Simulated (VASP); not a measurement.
# Cu3Pd (P4/mmm) in VASP: a series of runs, part 2 of 2

VASP 6.6.1. The steps go on from the part before.

## Step 3: Single point, BLYP

The input, INCAR:

```
AGGAC    = 1.0          
AGGAX    = 1.0          
ALDAC    = 0.0          
ALDAX    = 1.0          
ALGO     = Normal         # electronic algorithm
EDIFF    = 1E-6           # SCF threshold, eV
ENCUT    = 600            # plane-wave cutoff, eV
GGA      = B5             # functional
GGA_COMPAT= F            
ISIF     = 2              # what is computed and relaxed
ISMEAR   = -1             # smearing method
LASPH    = T              # aspherical terms in the spheres
LCHARG   = F              # write CHGCAR
LREAL    = F              # projectors in reciprocal space
LWAVE    = F              # write WAVECAR
NBANDS   = 30             # bands
NELM     = 120            # most SCF steps
PREC     = Accurate       # precision mode
SIGMA    = 0.1            # smearing width, eV
```

The input, KPOINTS:

```
k-points
0
Gamma
  6 6 6
```

The input, POSCAR:

```
Cu3Pd
1.0
    3.6970000000      0.0000000000      0.0000000000
    0.0000000000      3.6970000000      0.0000000000
    0.0000000000      0.0000000000      3.6590000000
Cu Pd
3 1
Direct
    0.0000000000      0.5000000000      0.5000000000
    0.5000000000      0.0000000000      0.5000000000
    0.5000000000      0.5000000000      0.0000000000
    0.0000000000      0.0000000000      0.0000000000
```

Potentials or basis: VASP PAW PBE potentials, release 64 (Cu, Pd).

The run is started by

```console
$ cat potpaw_PBE.64/Cu/POTCAR potpaw_PBE.64/Pd/POTCAR > POTCAR
$ mpirun -np 1 vasp_std > vasp.out
```

OUTCAR:

```text
EDIFF = 1E-6
   ENCUT = 600
   GGA = B5
   ISIF = 2
   ISMEAR = -1
   LASPH = T
   LREAL = F
   NELM = 120
   PREC = Accurate

 ion  position               nearest neighbor table
   1  0.000  0.500  0.500-   3 2.60   4 2.60   3 2.60   4 2.60   4 2.60   4 2.60   3 2.60   3 2.60
                             2 2.61   2 2.61   2 2.61   2 2.61
   2  0.500  0.000  0.500-   3 2.60   4 2.60   3 2.60   4 2.60   3 2.60   3 2.60   4 2.60   4 2.60
                             1 2.61   1 2.61   1 2.61   1 2.61
   3  0.500  0.500  0.000-   1 2.60   2 2.60   1 2.60   2 2.60   2 2.60   2 2.60   1 2.60   1 2.60
                             4 2.61   4 2.61   4 2.61   4 2.61
   4  0.000  0.000  0.000-   1 2.60   2 2.60   1 2.60   2 2.60   1 2.60   1 2.60   2 2.60   2 2.60
                             3 2.61   3 2.61   3 2.61   3 2.61

  LATTYP: Found a simple tetragonal cell.
 ALAT       =     3.6970000000
 C/A-ratio  =     0.9897213957

  Lattice vectors:

 A1 = (   3.6970000000,   0.0000000000,   0.0000000000)
 A2 = (   0.0000000000,   3.6970000000,   0.0000000000)
 A3 = (   0.0000000000,   0.0000000000,   3.6590000000)

Analysis of symmetry for initial positions (statically):
=====================================================================
[... 180 lines left out ...]
 fundamental gap:      0.0208986521
 Fermi energy:         8.6404295521

 k-point     1 :       0.0000    0.0000    0.0000
  band No.  band energies     occupation
      1       0.1272      2.00000
      2       3.5020      2.00000
      3       3.5072      2.00000
      4       4.1900      2.00000
      5       4.1946      2.00000
      6       4.1946      2.00000
[... 781 lines left out ...]
     29      21.1423      0.00000
     30      21.5577      0.00000

 [... further k-points ...]

------------------------ aborting loop because EDIFF is reached ----------------------------------------

  FORCE on cell =-STRESS in cart. coord.  units (eV):
  Direction    XX          YY          ZZ          XY          YZ          ZX
  --------------------------------------------------------------------------------------
  -------------------------------------------------------------------------------------
  Total        4.3739631      4.3739631      4.5770615      0.0000000      0.0000000      0.0000000
  in kB      140.1278280    140.1278280    146.6344529      0.0000000      0.0000000      0.0000000
  external PRESSURE =     142.2967029 kB  Pullay stress =       0.0000000 kB

 VOLUME and BASIS-vectors are now :
 -----------------------------------------------------------------------------
  energy-cutoff  :      600.00
  volume of cell :       50.01
      direct lattice vectors                 reciprocal lattice vectors
     3.697000000  0.000000000  0.000000000     0.270489586  0.000000000  0.000000000
     0.000000000  3.697000000  0.000000000     0.000000000  0.270489586  0.000000000
     0.000000000  0.000000000  3.659000000     0.000000000  0.000000000  0.273298715

 POSITION                                       TOTAL-FORCE (eV/Angst)
 -----------------------------------------------------------------------------------
      0.00000      1.84850      1.82950         0.000000      0.000000      0.000000
      1.84850      0.00000      1.82950         0.000000      0.000000      0.000000
      1.84850      1.84850      0.00000         0.000000      0.000000      0.000000
      0.00000      0.00000      0.00000         0.000000      0.000000      0.000000
 -----------------------------------------------------------------------------------
    total drift:                                0.000000      0.000000     -0.000000

  FREE ENERGIE OF THE ION-ELECTRON SYSTEM (eV)
  ---------------------------------------------------
  free  energy   TOTEN  =       -13.5945656166 eV

  energy  without entropy=      -13.5525866294  energy(sigma->0) =      -13.57357612
```

OSZICAR:

```text
N       E                     dE             d eps       ncg     rms          rms(c)
DAV:   1     0.358435900434E+03    0.35844E+03   -0.21047E+04  2584   0.256E+03
DAV:   2     0.162715577254E+02   -0.34216E+03   -0.32391E+03  2400   0.414E+02
DAV:   3    -0.155444986699E+02   -0.31816E+02   -0.29716E+02  2672   0.161E+02
DAV:   4    -0.164398202359E+02   -0.89532E+00   -0.89328E+00  3368   0.320E+01
DAV:   5    -0.164622161780E+02   -0.22396E-01   -0.22393E-01  3684   0.366E+00    0.163E+01
DAV:   6    -0.165579933791E+02   -0.95777E-01   -0.30207E+01  2758   0.154E+02    0.119E+01
DAV:   7    -0.137177863901E+02    0.28402E+01   -0.15361E+01  3074   0.857E+01    0.268E+00
DAV:   8    -0.136156158522E+02    0.10217E+00   -0.60576E-01  3400   0.872E+00    0.158E+00
DAV:   9    -0.135988892230E+02    0.16727E-01   -0.80141E-02  3432   0.427E+00    0.599E-01
DAV:  10    -0.135963654044E+02    0.25238E-02   -0.14080E-02  3438   0.354E+00    0.384E-01
DAV:  11    -0.135946583184E+02    0.17071E-02   -0.70128E-03  3142   0.137E+00    0.120E-01
DAV:  12    -0.135946507037E+02    0.76147E-05   -0.12280E-03  3466   0.883E-01    0.848E-02
DAV:  13    -0.135945711668E+02    0.79537E-04   -0.30400E-04  3372   0.444E-01    0.216E-02
DAV:  14    -0.135945683494E+02    0.28174E-05   -0.27429E-05  3486   0.876E-02    0.112E-02
DAV:  15    -0.135945662187E+02    0.21307E-05   -0.80756E-06  3216   0.317E-02    0.523E-03
DAV:  16    -0.135945656166E+02    0.60209E-06   -0.14842E-06  1528   0.275E-02
   1 F= -.13594566E+02 E0= -.13573576E+02  d E =-.419790E-01
```

Run time: 1.9 min. Hardware: 1 thread of Intel Xeon 8481C, shared host; peak memory 0.21 GiB.

Results:

- Free energy: -13.5946 eV
- Pressure: 14.2 GPa
- Band gap on the k mesh: zero (an odd number of electrons rules out a gap without spin polarisation)

Caveat: the cell stands under pressure; the PAW data sets were made with another functional, which shifts forces and pressure a little.

The gap in the log of VASP goes by the Fermi energy; the results here count the filled bands.